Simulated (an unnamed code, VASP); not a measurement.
# GaCuSe2: VASP beside the unnamed code

One calculation is typed for both programs; each brings its own data sets. How far apart do they land? The cell is taken from a series of runs on this material, whose earlier steps may have relaxed, scaled, displaced or heated it; both programs get it as it stands.

Program: the unnamed code. Level of theory: plane waves, with VASP 6.6.1 beside it; PBE. Results are calculated unless marked as measured.

## Step 1: The starting structure

It takes space group I-42d (No. 122, tetragonal). The conventional cell has a = 5.451 Å, b = 5.451 Å, c = 10.695 Å, α = 90.00°, β = 90.00°, γ = 90.00°. Nearest to Ga lie 4 Se at 2.37 Å. Nearest to Cu lie 4 Se at 2.32 Å. Nearest to Se lie 2 Cu at 2.32 Å and 2 Ga at 2.37 Å. Farther neighbours and most contacts between anions are not listed.

Coordinates:

```cif
data_structure
_symmetry_space_group_name_H-M 'P 1'
_symmetry_Int_Tables_number 1
_cell_length_a 6.5917
_cell_length_b 6.5917
_cell_length_c 6.5917
_cell_angle_alpha 131.158
_cell_angle_beta 131.158
_cell_angle_gamma 71.562
_cell_volume 158.87
loop_
_atom_site_label
_atom_site_type_symbol
_atom_site_fract_x
_atom_site_fract_y
_atom_site_fract_z
_atom_site_occupancy
Ga1 Ga 0.50000 0.50000 0.00000 1
Ga2 Ga 0.25000 0.75000 0.50000 1
Cu3 Cu 0.00000 0.00000 0.00000 1
Cu4 Cu 0.75000 0.25000 0.50000 1
Se5 Se 0.37500 0.36702 0.49202 1
Se6 Se 0.63298 0.12500 0.00798 1
Se7 Se 0.87500 0.88298 0.50798 1
Se8 Se 0.11702 0.62500 0.99202 1
```

## Step 2: VASP: single point, PBE, pair 1

With cell and atoms fixed, the geometry can't cause a difference; cores, projectors, grids and the points listed under the comparison can.

Lines of VASP's logs that name or quote its potential files are left out.

Contents of INCAR:

```
SYSTEM = GaCuSe2
PREC = Accurate
ENCUT = 600
EDIFF = 1E-06
NELM = 120
ISMEAR = -1
SIGMA = 0.02
LREAL = .FALSE.
ALGO = Normal
GGA = PE
NBANDS = 44
LASPH = .TRUE.
LORBIT = 11
LWAVE = .FALSE.
LCHARG = .FALSE.
ISIF = 2
GGA_COMPAT = .FALSE.
EFERMI = MIDGAP
KPAR = 2
```

Contents of POSCAR:

```
GaCuSe2
1.0
   -2.7252635000      2.7252635000      5.3476100000
    2.7252635000     -2.7252635000      5.3476100000
    2.7252635000      2.7252635000     -5.3476100000
Ga Cu Se
2 2 4
Direct
    0.5000000000      0.5000000000      0.0000000000
    0.2500000000      0.7500000000      0.5000000000
    0.0000000000      0.0000000000      0.0000000000
    0.7500000000      0.2500000000      0.5000000000
    0.3750000000      0.3670206771      0.4920206771
    0.6329793229      0.1250000000      0.0079793229
    0.8750000000      0.8829793229      0.5079793229
    0.1170206771      0.6250000000      0.9920206771
```

Contents of KPOINTS:

```
Automatic mesh
0
Gamma
6 6 6
0 0 0
```

Potentials, in the order of the species: Ga_d, Cu and Se (PBE family, release 64).

Launch:

```
$ mpirun -np 2 vasp_std
```

Numbers of over 12 decimals in the logs are rounded to 6 here.

The program printed:

```text
[banner, memory and clock lines left out]
running    2 mpi-ranks, on    1 nodes
 distrk:  each k-point on    1 cores,    2 groups
 distr:  one band on    1 cores,    1 groups

 POSCAR found type information on POSCAR GaCuSe
 POSCAR found :  3 types and       8 ions
 LDA part: xc-table for (Slater+PW92), standard interpolation
 POSCAR, INCAR and KPOINTS ok, starting setup
 FFT: planning ... GRIDC
 FFT: planning ... GRID_SOFT
 FFT: planning ... GRID
 WAVECAR not read
 entering main loop
       N       E                     dE             d eps       ncg     rms          rms(c)
DAV:   1     0.765503390409E+03    0.76550E+03   -0.34531E+04  2692   0.249E+03
DAV:   2     0.116007929359E+03   -0.64950E+03   -0.62997E+03  2648   0.623E+02
DAV:   3    -0.204793823058E+02   -0.13649E+03   -0.13215E+03  3136   0.233E+02
DAV:   4    -0.319090639216E+02   -0.11430E+02   -0.11283E+02  3704   0.655E+01
DAV:   5    -0.322412507661E+02   -0.33219E+00   -0.33112E+00  3700   0.123E+01    0.130E+01
DAV:   6    -0.321955817062E+02    0.45669E-01   -0.34432E+01  3628   0.976E+01    0.921E+00
DAV:   7    -0.303239594922E+02    0.18716E+01   -0.85806E+00  3468   0.725E+01    0.390E+00
DAV:   8    -0.305440839116E+02   -0.22012E+00   -0.34484E+00  4080   0.219E+01    0.310E+00
DAV:   9    -0.304274405131E+02    0.11664E+00   -0.95966E-01  3700   0.184E+01    0.471E-01
DAV:  10    -0.304304225342E+02   -0.29820E-02   -0.62748E-02  3936   0.399E+00    0.166E-01
DAV:  11    -0.304314181965E+02   -0.99566E-03   -0.10500E-02  3964   0.140E+00    0.133E-01
DAV:  12    -0.304311437793E+02    0.27442E-03   -0.15914E-03  3764   0.853E-01    0.296E-02
DAV:  13    -0.304311603834E+02   -0.16604E-04   -0.21252E-04  3292   0.874E-02    0.156E-02
DAV:  14    -0.304311690425E+02   -0.86592E-05   -0.53549E-05  3804   0.126E-01    0.114E-02
DAV:  15    -0.304311660073E+02    0.30353E-05   -0.16205E-05  3232   0.893E-02    0.356E-03
DAV:  16    -0.304311667475E+02   -0.74020E-06   -0.51952E-06  2736   0.117E-02
   1 F= -.30431167E+02 E0= -.30431167E+02  d E =-.350342E-08
```

OUTCAR, selected parts (step 2):

```text
ion  position               nearest neighbor table
   1  0.500  0.500  0.000-   7 2.37   6 2.37   8 2.37   5 2.37
   2  0.250  0.750  0.500-   6 2.37   5 2.37   7 2.37   8 2.37
   3  0.000  0.000  0.000-   5 2.32   6 2.32   7 2.32   8 2.32
   4  0.750  0.250  0.500-   5 2.32   6 2.32   7 2.32   8 2.32
   5  0.375  0.367  0.492-   3 2.32   4 2.32   1 2.37   2 2.37
   6  0.633  0.125  0.008-   3 2.32   4 2.32   1 2.37   2 2.37
   7  0.875  0.883  0.508-   3 2.32   4 2.32   2 2.37   1 2.37
   8  0.117  0.625  0.992-   3 2.32   4 2.32   2 2.37   1 2.37

  LATTYP: Found a body centered tetragonal cell.
 ALAT       =     5.4505270000
 C/A-ratio  =     1.9622359453

 Subroutine GETGRP returns: Found  8 space group operations
 (whereof  4 operations were pure point group operations)

The static configuration has the point symmetry S_4 .
 The point group associated with its full space group is D_2d.

 Found     30 irreducible k-points:

   k-points           NKPTS =     30   k-points in BZ     NKDIM =     30   number of bands    NBANDS=     44

   dimension x,y,z NGX =    54 NGY =   54 NGZ =   54
   dimension x,y,z NGXF=   108 NGYF=  108 NGZF=  108

   ENCUT  =  600.0 eV  44.10 Ry    6.64 a.u.  13.17 13.17 13.17*2*pi/ulx,y,z

   NELECT =      72.0000    total number of electrons

 k-points in reciprocal lattice and weights: Automatic mesh
   0.00000000  0.00000000  0.00000000       0.005
   0.16666667 -0.00000000  0.00000000       0.037
   0.33333333 -0.00000000  0.00000000       0.037
   0.50000000 -0.00000000  0.00000000       0.019
   0.16666667  0.16666667  0.00000000       0.037
   0.33333333  0.16666667  0.00000000       0.074
   0.50000000  0.16666667  0.00000000       0.074
  -0.33333333  0.16666667 -0.00000000       0.074
  -0.16666667  0.16666667  0.00000000       0.019
[...]
-0.33333333 -0.33333333  0.33333333       0.009
   0.50000000  0.50000000  0.50000000       0.005

 average (electrostatic) potential at core
       1 -66.0986       2 -66.0986       3 -65.9355       4 -65.9355       5 -53.9065
       6 -53.9065       7 -53.9065       8 -53.9065

 E-fermi :   5.3225

 k-point     1 :       0.0000    0.0000    0.0000
  band No.  band energies     occupation
    ...
     32       2.9203      2.00000
     33       3.0540      2.00000
     34       4.9095      2.00000
     35       4.9095      2.00000
     36       5.0365      2.00000
     37       5.6086      0.00000
     38       6.7039      0.00000
     39       7.1744      0.00000
     40       9.0270      0.00000
     41       9.0270      0.00000
    ...

 k-point     2 :       0.1667   -0.0000    0.0000
  band No.  band energies     occupation
    ...
     32       3.0982      2.00000
     33       3.1437      2.00000
     34       4.0869      2.00000
     35       4.5985      2.00000
     36       4.8712      2.00000
     37       6.5253      0.00000
     38       7.1679      0.00000
     39       7.5110      0.00000
     40       8.5649      0.00000
     41       8.7542      0.00000
    ...

 k-point     3 :       0.3333   -0.0000    0.0000
  band No.  band energies     occupation
    ...
     32       3.1716      2.00000
     33       3.3050      2.00000
     34       3.6576      2.00000
     35       3.9616      2.00000
     36       4.5478      2.00000
     37       7.2195      0.00000
     38       7.6045      0.00000
     39       8.3108      0.00000
     40       8.4918      0.00000
     41       8.6452      0.00000
    ...

  Total       10.9096585     10.9096585     11.2379711      0.0000000      0.0000000      0.0000000
  in kB      110.0233898    110.0233898    113.3344069      0.0000000      0.0000000      0.0000000
  external PRESSURE =     111.1270622 kB  Pullay stress =       0.0000000 kB

  energy-cutoff  :      600.00
  volume of cell :      158.87
      direct lattice vectors                 reciprocal lattice vectors
    -2.725263500  2.725263500  5.347610000     0.000000000  0.183468498  0.093499713
     2.725263500 -2.725263500  5.347610000     0.183468498  0.000000000  0.093499713
     2.725263500  2.725263500 -5.347610000     0.183468498  0.183468498  0.000000000

 POSITION                                       TOTAL-FORCE (eV/Angst)
 -----------------------------------------------------------------------------------
      0.00000      0.00000      5.34761        -0.000000      0.000000      0.000000
      2.72526      0.00000      2.67381        -0.000000      0.000000     -0.000000
      0.00000      0.00000      0.00000        -0.000000      0.000000     -0.000000
      0.00000      2.72526      2.67381        -0.000000      0.000000     -0.000000
      1.31914      1.36263      1.33690         0.017040      0.000000      0.000000
     -1.36263      1.40612      4.01071        -0.000000     -0.017040     -0.000000
      1.40612      1.36263      6.68451        -0.017040      0.000000     -0.000000
      4.08790      1.31914     -1.33690        -0.000000      0.017040      0.000000
 -----------------------------------------------------------------------------------
    total drift:                               -0.000004     -0.000004     -0.000005

  FREE ENERGIE OF THE ION-ELECTRON SYSTEM (eV)
  ---------------------------------------------------
  free  energy   TOTEN  =       -30.4311667475 eV

  energy  without entropy=      -30.4311667440  energy(sigma->0) =      -30.43116675

 total charge
# of ion       s       p       d       tot
------------------------------------------
    1        0.876   0.805  10.044  11.725
    2        0.876   0.805  10.044  11.725
    3        0.410   0.432   9.273  10.115
    4        0.410   0.432   9.273  10.115
    5        1.442   2.445   0.065   3.952
    6        1.442   2.445   0.065   3.952
    7        1.442   2.445   0.065   3.952
    8        1.442   2.445   0.065   3.952
--------------------------------------------------
tot          8.339  12.255  38.893  59.488

[... 3 further parts left out ...]
```

This run has no spin polarisation, so a moment on Cu, if there is one, isn't seen.

## Step 3: unnamed code: single point, PBE, pair 1

The unnamed code runs on its PAW soft_1 files.

The same cell, functional, mesh and smearing now go to the unnamed code, which takes its cutoff from its data sets.

Contents of input.yaml:

```yaml
crystal:
  lattice:
    - [-2.7252635, 2.7252635, 5.34761]
    - [2.7252635, -2.7252635, 5.34761]
    - [2.7252635, 2.7252635, -5.34761]
  atoms:
    - { symbol: Ga, position: [0.5, 0.5, 0.0] }
    - { symbol: Ga, position: [0.25, 0.75, 0.5] }
    - { symbol: Cu, position: [0.0, 0.0, 0.0] }
    - { symbol: Cu, position: [0.75, 0.25, 0.5] }
    - { symbol: Se, position: [0.375, 0.3670206771, 0.4920206771] }
    - { symbol: Se, position: [0.6329793229, 0.125, 1.0079793229] }
    - { symbol: Se, position: [0.875, 0.8829793229, 0.5079793229] }
    - { symbol: Se, position: [0.1170206771, 0.625, -0.0079793229] }
kpoints:
  mp_grid: { grid: [6, 6, 6] }
  band_path:
    path:
      - [0.0, 0.0, 0.0]
      - [0.0, 0.0, 0.5]
      - [0.25, 0.25, 0.25]
      - [0.0, 0.5, 0.0]
      - [0.5, 0.5, -0.5]
      - [0.31492883, 0.68507117, -0.31492883]
      - [-0.31492883, 0.31492883, 0.31492883]
      - [-0.12985765, 0.12985765, 0.5]
    npoints: 1
hamiltonian:
  xc: pbe
  pseudopotentials: { kind: paw, paw: { folder: soft_1 } }
scf:
  occupations: { method: fermi_dirac, width: 0.02 }
  n_extra_bands: 6
output:
  eigenvalues: true
  forces: true
  stress: true
  write_density: true
  write_potential: true
  elf: true
  volumetric_format: npy
```

Launch:

```
$ dft run input.yaml --threads 3 --pin off --max-ram 92160MiB --backend cuda --events-out ev --progress --plain --runs-dir out --devices 1 --max-vram 13GiB
```

The program printed:

```text
scf.n_extra_bands = 6 over 64 filled bands (N_el = 128.0): the run solves 70 bands
GPUs: using 1 of 1 available (devices: 1).
Engine: dft, x86_64-unknown-linux-gnu
Pseudopotentials: kind: paw
Pseudopotential: Ga, paw, valence charge 13, recommended cutoff 420 eV (normal), soft_1/Ga.paw
Pseudopotential: Cu, paw, valence charge 19, recommended cutoff 420 eV (normal), soft_1/Cu.paw
Pseudopotential: Se, paw, valence charge 16, recommended cutoff 420 eV (normal), soft_1/Se.paw
Functional definition: PBE
  parameter kappa = 0.804
  parameter beta = 0.066725
  exchange = pbe_x(kappa = kappa, mu = beta*pi^2/3)
  correlation = pbe_c(beta = beta)
device memory: the entry about to start is reckoned to put 5.7 GiB on a device that reports 61.8 GiB free (of which the cap on the GPU budget leaves the run 13.0 GiB)
GPU FFT provider: cuFFT
GPU libraries: cuBLAS 13.8.2, cuFFT 12.4.0, cuSOLVER 12.3.4
Crystal: 8 atoms, lattice volume = 158.868 Å³
Basis set: ecut = 420 eV, 3041 PW (Γ), exchange–correlation on 90×90×90 points (8 copies of the dense FFT grid, shifted against one another)
Bands: 70, of which v1, the nominal top of the filled ones, is band 64 counted from 1 (63 counted from 0)
Symmetry: 8 space group operations
Space group: I-42d (ITA 122), of the structure as read, at distance tolerance 5.4e-5 Å
k-points: 30 of 216 (time reversal used)
Non-local potential: Ga, projectors of the file, l = 0: 2, l = 1: 2, l = 2: 3, l = 3: 1
Non-local potential: Cu, projectors of the file, l = 0: 3, l = 1: 2, l = 2: 3, l = 3: 1
Non-local potential: Se, projectors of the file, l = 0: 2, l = 1: 2, l = 2: 3, l = 3: 1
PAW form: soft (Blöchl's): semilocal exchange-correlation on the pseudo side does not see the compensation charge
PAW one-centre angular grid: Ga, 590 points (default); XC on 64 Gauss nodes
PAW one-centre angular grid: Cu, 590 points (default); XC on 64 Gauss nodes
PAW one-centre angular grid: Se, 590 points (default); XC on 64 Gauss nodes
Initial density: superposition of atomic densities (chi_scale 0.1, normalization cell, long waves kept (reshape's long-wave potential 0.00 eV rms))
Initial wavefunctions: pseudopotential atomic-orbital guess
GPU buffer pool allocated for 91125 grid points (all kernels)
GPU transforms: local potential and band sums: pruned to the plane-wave sphere, on 45×45×45
Functional: x = pbe(κ = 0.804, μ = 0.219515), c = pbe(β = 0.066725)
SCF iter   1: F=—  HF=-42696.868508 eV  |F-HF|=—  |Δ(HF+E_count)|=         —  Δρ=5.52e-2  dr2=3.36e0  ethr=3.10e-3  ⟨swp⟩=5.5  Hψ=7305  notcnv=0
preconditioner: auto → Resta (q_TF=auto, 2.632 Å⁻¹)  ε∞=5.5  [insulator: Δε(μ)=0.799 eV  Ē_g=11.754 eV  σ=0.020 eV  W_gap=1.00  n_scr=44 (ndim 8)  ℏωp=25.0 eV  f_vac=0.024  D(μ)=0.00/eV (n_scr^D=0)  ε∞_Penn≈5.5]
SCF iter   2: F=—  HF=-42696.225940 eV  |F-HF|=—  |Δ(HF+E_count)|=   6.43e-1  Δρ=3.94e-2  dr2=1.34e0  ethr=2.63e-3  ⟨swp⟩=2.7  Hψ=4188  notcnv=0  defer=48
SCF iter   3: F=—  HF=-42696.190007 eV  |F-HF|=—  |Δ(HF+E_count)|=   3.59e-2  Δρ=2.91e-2  dr2=9.73e-1  ethr=1.04e-3  ⟨swp⟩=2.0  Hψ=4632  notcnv=0  defer=48
SCF iter   4: F=—  HF=-42695.927192 eV  |F-HF|=—  |Δ(HF+E_count)|=   2.63e-1  Δρ=9.92e-3  dr2=9.88e-2  ethr=7.60e-4  ⟨swp⟩=2.6  Hψ=3217  notcnv=0  defer=48
SCF iter   5: F=—  HF=-42695.927830 eV  |F-HF|=—  |Δ(HF+E_count)|=   6.37e-4  Δρ=3.34e-3  dr2=1.22e-2  ethr=7.72e-5  ⟨swp⟩=2.0  Hψ=3775  notcnv=0  defer=48
SCF iter   6: F=—  HF=-42695.927348 eV  |F-HF|=—  |Δ(HF+E_count)|=   4.81e-4  Δρ=1.23e-3  dr2=2.90e-3  ethr=9.53e-6  ⟨swp⟩=2.0  Hψ=3264  notcnv=0  defer=48
SCF iter   7: F=—  HF=-42695.929234 eV  |F-HF|=—  |Δ(HF+E_count)|=   1.89e-3  Δρ=5.29e-4  dr2=4.44e-4  ethr=2.26e-6  ⟨swp⟩=3.0  Hψ=3864  notcnv=0  defer=48
SCF iter   8: F=—  HF=-42695.929630 eV  |F-HF|=—  |Δ(HF+E_count)|=   3.96e-4  Δρ=2.88e-4  dr2=6.72e-5  ethr=3.47e-7  ⟨swp⟩=2.0  Hψ=3732  notcnv=0  defer=48
SCF iter   9: F=—  HF=-42695.929033 eV  |F-HF|=—  |Δ(HF+E_count)|=   5.97e-4  Δρ=5.27e-5  dr2=3.18e-6  ethr=5.25e-8  ⟨swp⟩=2.0  Hψ=2742  notcnv=0  defer=48
SCF iter  10: F=—  HF=-42695.929041 eV  |F-HF|=—  |Δ(HF+E_count)|=   7.71e-6  Δρ=2.59e-5  dr2=6.21e-7  ethr=2.49e-9  ⟨swp⟩=2.0  Hψ=2982  notcnv=0  defer=48
SCF iter  11: F=-42695.929041 eV  HF=-42695.929041 eV  |F-HF|=1.01e-8  |Δ(HF+E_count)|=   3.20e-7  Δρ=4.31e-6  dr2=1.85e-8  ethr=7.81e-11  ⟨swp⟩=11.9  Hψ=16566  notcnv=0
SCF 1 converged in 11 iterations: F = -42695.929041 eV  dr2 = 1.85e-8
  greatest PAW one-centre occupation: 1.000 electrons in one spin orbital (limit 2), on the Se atom at site 7 (counted from 0), in its partial waves of l = 2
device memory: the entry about to start is reckoned to put 3.8 GiB on a device that reports 64.9 GiB free (of which the cap on the GPU budget leaves the run 13.0 GiB)
NSCF: frozen V_eff on 8 k-points
SCF converged after 11 iterations
Free energy (F): -42695.929041 eV
Harris-Foulkes:  -42695.929041 eV  (|F-HF|=1.01e-8)
Internal energy: -42695.929041 eV  (E = F + TS)
E sigma→0 (E₀):  -42695.929041 eV
Fermi energy:    10.241743 eV
--- Per-component energies (eV) ---
  E_band       = -2515.567806
  E_kinetic    = 1201.195093
  E_local      = -25008.248276  (includes V_loc(G=0)·N_el)
  E_nonlocal   = 188.542401
  E_hartree    = 12411.598323
  E_xc         = -609.172603
  E_vxc        = -657.315701  (∫ρ·V_xc dr)
  E_paw        = -16141.359901  (= ΣΔE_a)
  E_vpaw       = -3062.920739  (= ΣTr[D̂ρ^β])
  E_aug_tail   = 0.000031  (compensation charges beyond the density's cutoff)
  E_ewald      = -14738.484109
  E_smearing   = -0.000000  (= −TS)
  E_closure    = -0.000000  (closes the sum)
  Σ components = -42695.929041   (vs F -42695.929041, Δ=0.00e0)
--- Forces (eV/Å), atoms counted from 1 ---
  atom   1  Ga     0.00000000    -0.00000000     0.00000000
  atom   2  Ga     0.00000000     0.00000000     0.00000000
  atom   3  Cu     0.00000000     0.00000000    -0.00000000
  atom   4  Cu     0.00000000    -0.00000000    -0.00000000
  atom   5  Se     0.00004005     0.00000000    -0.00000000
  atom   6  Se    -0.00000000    -0.00004005     0.00000000
  atom   7  Se    -0.00004005     0.00000000     0.00000000
  atom   8  Se    -0.00000000     0.00004005    -0.00000000
  max |Σ_I F_I| component: 1.67e-17 eV/Å
--- Stress (GPa, compression-positive) ---
       10.755450       0.000000      -0.000000
        0.000000      10.755450       0.000000
        0.000000      -0.000000      11.102573
  P = ⅓ Tr σ = 10.8712 GPa (108.712 kbar)
--- Band table (eV; the first three rows and the last of 30) ---
  k-point 0: bands = [... 60 lower, 7.9937, 9.8385, 9.8385, 9.9668, 10.5166, 11.6257, 12.0972, 13.9487, ... 2 higher]
  k-point 1: bands = [... 60 lower, 8.1827, 8.7087, 9.4913, 9.7450, 11.6022, 11.9788, 13.0231, 13.8008, ... 2 higher]
  k-point 2: bands = [... 60 lower, 8.4587, 8.5071, 9.0609, 9.5016, 11.9210, 12.0266, 13.0349, 13.6968, ... 2 higher]
  k-point 29: bands = [... 60 lower, 8.4337, 8.4337, 8.7826, 8.7826, 11.7152, 11.7152, 11.7681, 11.7681, ... 2 higher]
```

Run time: 14 s. Hardware: 1 × NVIDIA H100 80GB HBM3 (shared by up to 6 runs) with 3 threads of AMD EPYC 7R13 (Zen 3), shared host; peak memory 1.1 GiB.

Reading the cycles: dr2 is the Hartree energy of the density residual (eV), the measure of convergence; HF is the Harris–Foulkes estimate of the energy, which meets the free energy F at convergence.

## Step 4: Differences

Known differences besides the potentials themselves: the data sets hold 128 valence electrons in the unnamed code (on its PAW soft_1 files) and 72 in VASP; the cutoff is 420 eV in the unnamed code and 600 eV in VASP. Total energies have different zeros and are not compared.

Both answers:

| quantity | unnamed code | VASP | difference |
| --- | --- | --- | --- |
| pressure (GPa) | 10.87 | 11.11 | -0.24 |
| gap on the k mesh (eV) | 0.550 | 0.572 | -0.022 |

The largest component of a force difference here is 17 meV/Å. A gap on the mesh is an upper bound, since the band edges may lie between its points.

[end of part 1 of 2]

[Lines on the potential files, build, host, timing and source positions are cut from VASP's logs without a mark.]

[Logs are printed without paths, hosts, clocks, repeated set-up lines and the standing remarks that a program may print on its own settings, such as how far it seeks lower states.]

[Hosts, paths, dates, database ids (printed as entryN), source tags and the programs' standing remarks are cut or masked in the printed files.]

[VASP runs that did not converge can be left out without a line of their own.]
